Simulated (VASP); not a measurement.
# TiRh (P4/mmm) in VASP: further runs, part 2 of 2

VASP 6.6.1. Earlier steps stand in the parts before.

### 4 Single point, r2SCAN (strain -0.050 along x and y, -0.050 along z)

Contents of POSCAR:

```
TiRh
1.0
    2.8386000000      0.0000000000      0.0000000000
    0.0000000000      2.8386000000      0.0000000000
    0.0000000000      0.0000000000      3.1825000000
Ti Rh
1 1
Direct
    0.5000000000      0.5000000000      0.5000000000
    0.0000000000      0.0000000000      0.0000000000
```

Contents of INCAR.step1:

```
SYSTEM = TiRh
ALGO     = Normal         ! electronic algorithm
EDIFF    = 1E-4           ! SCF threshold, eV
ENCUT    = 520            ! plane-wave cutoff, eV
GGA      = PE             ! functional
ISMEAR   = 0              ! smearing method
LASPH    = .True.         ! aspherical terms in the spheres
LCHARG   = .False.        ! write CHGCAR
LREAL    = .False.        ! projectors in reciprocal space
LWAVE    = .True.         ! write WAVECAR
NBANDS   = 20             ! bands
NELM     = 80             ! most SCF steps
PREC     = Accurate       ! precision mode
SIGMA    = 0.15           ! smearing width, eV
```

Contents of INCAR.step2:

```
SYSTEM = TiRh
ALGO     = Normal         ! electronic algorithm
EDIFF    = 1E-6           ! SCF threshold, eV
ENCUT    = 520            ! plane-wave cutoff, eV
ISIF     = 2              ! what is computed and relaxed
ISMEAR   = 0              ! smearing method
ISTART   = 1            
LASPH    = .True.         ! aspherical terms in the spheres
LCHARG   = .False.        ! write CHGCAR
LMIXTAU  = .True.       
LREAL    = .False.        ! projectors in reciprocal space
LWAVE    = .False.        ! write WAVECAR
METAGGA  = R2SCAN         ! meta-GGA
NBANDS   = 20             ! bands
NELM     = 80             ! most SCF steps
PREC     = Accurate       ! precision mode
SIGMA    = 0.15           ! smearing width, eV
```

Contents of KPOINTS:

```
k-points
0
Gamma
  16 16 14
  0 0 0
```

Launch:

```bash
cat potpaw_PBE.64/Ti_sv/POTCAR potpaw_PBE.64/Rh_pv/POTCAR > POTCAR
cp INCAR.step1 INCAR
mpirun -np 1 vasp_std > vasp.out
cp INCAR.step2 INCAR
mpirun -np 1 vasp_std > vasp.out
```

Run time: 3.3 min. Hardware: 1 thread of Intel Xeon 6975P-C (Granite Rapids), shared host; peak memory 0.29 GiB.

The run converged. Its results:

- Free energy: -38.2639 eV
- Pressure: 39.7 GPa
- Band gap on the k mesh: zero (an odd number of electrons rules out a gap without spin polarisation)

Stress tensor (GPa, compression positive):
```
38.71  0.00  0.00
 0.00 38.71  0.00
 0.00  0.00 41.83
```

Levels at points of the mesh, in eV from the Fermi level:
| k point | band 10 | band 11 | band 12 | band 13 | band 14 | band 15 | band 16 | band 17 |
| --- | --- | --- | --- | --- | --- | --- | --- | --- |
| (0.00, 0.00, 0.00) | -6.61 | -3.17 | -3.17 | -2.30 | 0.37 | 1.57 | 3.20 | 3.30 |
| (0.50, 0.00, 0.00) | -3.93 | -3.75 | -3.19 | -2.22 | -1.39 | -0.35 | 0.69 | 1.72 |
| (0.50, 0.50, 0.00) | -5.39 | -5.39 | -0.44 | 0.95 | 1.72 | 1.72 | 2.50 | 3.52 |
| (0.00, 0.00, 0.50) | -4.40 | -2.93 | -2.93 | -1.80 | -1.79 | -0.41 | 0.88 | 0.88 |
| (0.50, 0.00, 0.50) | -4.28 | -4.09 | -1.67 | 0.24 | 0.63 | 0.75 | 0.95 | 3.13 |
| (0.50, 0.50, 0.50) | -4.86 | -2.64 | -2.02 | -2.02 | -1.25 | -0.40 | 2.88 | 3.56 |

Caveat: the cell differs from its parent crystal (strain -0.050 along x and y, -0.050 along z); the cell stands under pressure; the PAW data sets were made with another functional, which shifts forces and pressure a little.

### 5 Single point, r2SCAN (strain -0.050 along x and y, -0.025 along z)

Edit POSCAR of step 4 so:

```diff
@@ -4,3 +4,3 @@
     0.0000000000      2.8386000000      0.0000000000
-    0.0000000000      0.0000000000      3.1825000000
+    0.0000000000      0.0000000000      3.2662500000
 Ti Rh
```

Contents of INCAR.step1:

```
  PREC = Accurate
  ENCUT = 520
  ISMEAR = 0
  SIGMA = 0.15
  LREAL = F
  LASPH = T
  NELM = 60
  NBANDS = 20
  GGA = PE
  ALGO = Normal
  EDIFF = 1E-4
  LWAVE = T
  LCHARG = F
```

Contents of INCAR.step2:

```
  PREC = Accurate
  ENCUT = 520
  EDIFF = 1E-6
  ISMEAR = 0
  SIGMA = 0.15
  LREAL = F
  LASPH = T
  NELM = 60
  ALGO = Normal
  ISIF = 2
  LWAVE = F
  LCHARG = F
  METAGGA = R2SCAN
  LMIXTAU = T
  NBANDS = 20
  ISTART = 1
```

Contents of KPOINTS:

```
regular mesh
0
Gamma
  16 16 14
```

Launch:

```bash
cat potpaw_PBE.64/Ti_sv/POTCAR potpaw_PBE.64/Rh_pv/POTCAR > POTCAR
cp INCAR.step1 INCAR
mpirun -np 1 vasp_std > vasp.out
cp INCAR.step2 INCAR
mpirun -np 1 vasp_std > vasp.out
```

It took 3 min on 1 thread of Intel Xeon 6975P-C (Granite Rapids), shared host; peak memory 0.3 GiB.

The run converged. Its results:

```
Free energy            : -38.4171 eV
Pressure               : 30.6 GPa
Band gap on the k mesh : zero (an odd number of electrons rules out a gap without spin polarisation)
```

Stress tensor (GPa, compression positive):
```
30.57  0.00  0.00
 0.00 30.57  0.00
 0.00  0.00 30.82
```

Levels at points of the mesh, in eV from the Fermi level:
| k point | band 11 | band 12 | band 13 | band 14 | band 15 | band 16 |
| --- | --- | --- | --- | --- | --- | --- |
| (0.00, 0.00, 0.00) | -3.00 | -3.00 | -2.00 | 0.29 | 1.64 | 3.18 |
| (0.50, 0.00, 0.00) | -3.55 | -2.96 | -2.06 | -1.19 | -0.40 | 0.82 |
| (0.50, 0.50, 0.00) | -5.25 | -0.24 | 1.12 | 1.89 | 1.89 | 2.68 |
| (0.00, 0.00, 0.50) | -2.68 | -2.68 | -1.66 | -1.58 | -0.64 | 1.05 |
| (0.50, 0.00, 0.50) | -3.74 | -1.77 | 0.40 | 0.62 | 0.72 | 0.85 |
| (0.50, 0.50, 0.50) | -2.58 | -1.84 | -1.84 | -1.24 | -0.21 | 2.79 |

Caveat: the cell differs from its parent crystal (strain -0.050 along x and y, -0.025 along z); the cell stands under pressure; the PAW data sets were made with another functional, which shifts forces and pressure a little.

### 6 Single point, r2SCAN (strain -0.050 along x and y, +0.000 along z)

Edit POSCAR of step 5 so:

```diff
@@ -4,3 +4,3 @@
     0.0000000000      2.8386000000      0.0000000000
-    0.0000000000      0.0000000000      3.2662500000
+    0.0000000000      0.0000000000      3.3500000000
 Ti Rh
```

Contents of INCAR.step1:

```
  PREC = Accurate
  ENCUT = 520
  ISMEAR = 0
  SIGMA = 0.15
  LREAL = False
  LASPH = True
  NELM = 60
  NBANDS = 20
  GGA = PE
  ALGO = Normal
  EDIFF = 1E-4
  LWAVE = True
  LCHARG = False
```

Contents of INCAR.step2:

```
  PREC = Accurate
  ENCUT = 520
  EDIFF = 1E-7
  ISMEAR = 0
  SIGMA = 0.15
  LREAL = False
  LASPH = True
  NELM = 60
  ALGO = Normal
  ISIF = 2
  LWAVE = False
  LCHARG = False
  METAGGA = R2SCAN
  LMIXTAU = True
  NBANDS = 20
  ISTART = 1
```

KPOINTS is that of step 5.

Potentials or basis: VASP PAW PBE potentials, release 64 (Ti_sv, Rh_pv).

Launch:

```bash
cat potpaw_PBE.64/Ti_sv/POTCAR potpaw_PBE.64/Rh_pv/POTCAR > POTCAR
cp INCAR.step1 INCAR
mpirun -np 1 vasp_std > vasp.out
cp INCAR.step2 INCAR
mpirun -np 1 vasp_std > vasp.out
```

OUTCAR:

```text
PREC = Accurate
   ENCUT = 520
   EDIFF = 1E-7
   ISMEAR = 0
   LREAL = False
   LASPH = True
   NELM = 60
   ISIF = 2
   METAGGA = R2SCAN
   ISTART = 1

 ion  position               nearest neighbor table
   1  0.500  0.500  0.500-   2 2.61   2 2.61   2 2.61   2 2.61   2 2.61   2 2.61   2 2.61   2 2.61

   2  0.000  0.000  0.000-   1 2.61   1 2.61   1 2.61   1 2.61   1 2.61   1 2.61   1 2.61   1 2.61

  LATTYP: Found a simple tetragonal cell.
 ALAT       =     2.8386000000
 C/A-ratio  =     1.1801592334

  Lattice vectors:

[... 190 lines left out ...]
      3     -36.1493      2.00000
      4     -36.1493      2.00000
      5     -22.6002      2.00000
      6     -22.4245      2.00000
[... 541 lines left out ...]
     19      16.9507      0.00000
     20      28.0276      0.00000

 [... further k-points ...]
[... 5 lines left out ...]
  --------------------------------------------------------------------------------------
  -------------------------------------------------------------------------------------
  Total        3.9857825      3.9857825      3.5131431      0.0000000      0.0000000      0.0000000
  in kB      236.5761595    236.5761595    208.5226417      0.0000000      0.0000000      0.0000000
  external PRESSURE =     227.2249869 kB  Pullay stress =       0.0000000 kB

 VOLUME and BASIS-vectors are now :
 -----------------------------------------------------------------------------
  energy-cutoff  :      520.00
  volume of cell :       26.99
      direct lattice vectors                 reciprocal lattice vectors
     2.838600000  0.000000000  0.000000000     0.352286338  0.000000000  0.000000000
     0.000000000  2.838600000  0.000000000     0.000000000  0.352286338  0.000000000
     0.000000000  0.000000000  3.350000000     0.000000000  0.000000000  0.298507463

 POSITION                                       TOTAL-FORCE (eV/Angst)
 -----------------------------------------------------------------------------------
      1.41930      1.41930      1.67500         0.000000      0.000000      0.000000
      0.00000      0.00000      0.00000         0.000000      0.000000      0.000000
 -----------------------------------------------------------------------------------
    total drift:                                0.000000      0.000000     -0.000000

  FREE ENERGIE OF THE ION-ELECTRON SYSTEM (eV)
  ---------------------------------------------------
  free  energy   TOTEN  =       -38.5261842571 eV

  energy  without entropy=      -38.5025371799  energy(sigma->0) =      -38.51436072
```

OUTCAR.step1:

```text
PREC = Accurate
   ENCUT = 520
   ISMEAR = 0
   LREAL = False
   LASPH = True
[... 776 lines left out ...]
      1.41930      1.41930      1.67500         0.000000      0.000000      0.000000
      0.00000      0.00000      0.00000         0.000000      0.000000      0.000000
 -----------------------------------------------------------------------------------
    total drift:                                0.000000      0.000000     -0.000000

  FREE ENERGIE OF THE ION-ELECTRON SYSTEM (eV)
  ---------------------------------------------------
  free  energy   TOTEN  =       -16.3684580068 eV

  energy  without entropy=      -16.3423604279  energy(sigma->0) =      -16.35540922
```

OSZICAR.step1:

```text
N       E                     dE             d eps       ncg     rms          rms(c)
DAV:   1     0.302510022912E+03    0.30251E+03   -0.14973E+04 14440   0.164E+03
DAV:   2     0.121796497714E+01   -0.30129E+03   -0.29256E+03 15048   0.480E+02
DAV:   3    -0.176091027739E+02   -0.18827E+02   -0.18517E+02 24548   0.111E+02
DAV:   4    -0.181415664385E+02   -0.53246E+00   -0.53101E+00 17140   0.148E+01
DAV:   5    -0.181551696458E+02   -0.13603E-01   -0.13602E-01 18432   0.199E+00    0.138E+01
DAV:   6    -0.169278719424E+02    0.12273E+01   -0.78912E+00 15100   0.281E+01    0.871E+00
DAV:   7    -0.165490375632E+02    0.37883E+00   -0.67290E+00 15500   0.191E+01    0.405E+00
DAV:   8    -0.163601261790E+02    0.18891E+00   -0.85639E-01 16792   0.815E+00    0.142E+00
DAV:   9    -0.163676472852E+02   -0.75211E-02   -0.47686E-02 16604   0.204E+00    0.376E-01
DAV:  10    -0.163683757014E+02   -0.72842E-03   -0.62965E-03 18440   0.565E-01    0.110E-01
DAV:  11    -0.163684580068E+02   -0.82305E-04   -0.36303E-04 15056   0.152E-01
   1 F= -.16368458E+02 E0= -.16355409E+02  d E =-.260976E-01
```

Run time: 4.8 min. Hardware: 1 thread of Intel Xeon 6975P-C (Granite Rapids), shared host; peak memory 0.31 GiB.

What came out:

```yaml
Free_energy: -38.5262 eV
Pressure: 22.7 GPa
Band_gap_on_the_k_mesh: zero (an odd number of electrons rules out a gap without spin polarisation)
```

Caveat: the cell differs from its parent crystal (strain -0.050 along x and y, +0.000 along z); the cell stands under pressure; the PAW data sets were made with another functional, which shifts forces and pressure a little.

### 7 Overview

```csv
cell,gap on the mesh (eV),pressure (GPa)
"a = 2.913, b = 2.913, c = 3.518 Å, 2 atoms",none,-2.0
"a = 2.988, b = 2.988, c = 3.434 Å, 2 atoms",none,-6.8
"a = 2.839, b = 2.839, c = 3.183 Å, 2 atoms",none,39.7
"a = 2.839, b = 2.839, c = 3.266 Å, 2 atoms",none,30.6
"a = 2.839, b = 2.839, c = 3.350 Å, 2 atoms",none,22.7
```

Alike in all rows: task single point; level r2SCAN; potentials or basis VASP PAW PBE potentials, release 64 (Ti_sv, Rh_pv); no spin polarisation; k mesh 16 × 16 × 14; cutoff (eV) 520; smearing gaussian 0.15 eV.

Caveats: the PAW data sets were made with another functional, which shifts forces and pressure a little; the cell stands under pressure (at least some runs); the cell stands under tension (at least some runs).

Absolute energies hang on the potentials; compare differences alone.
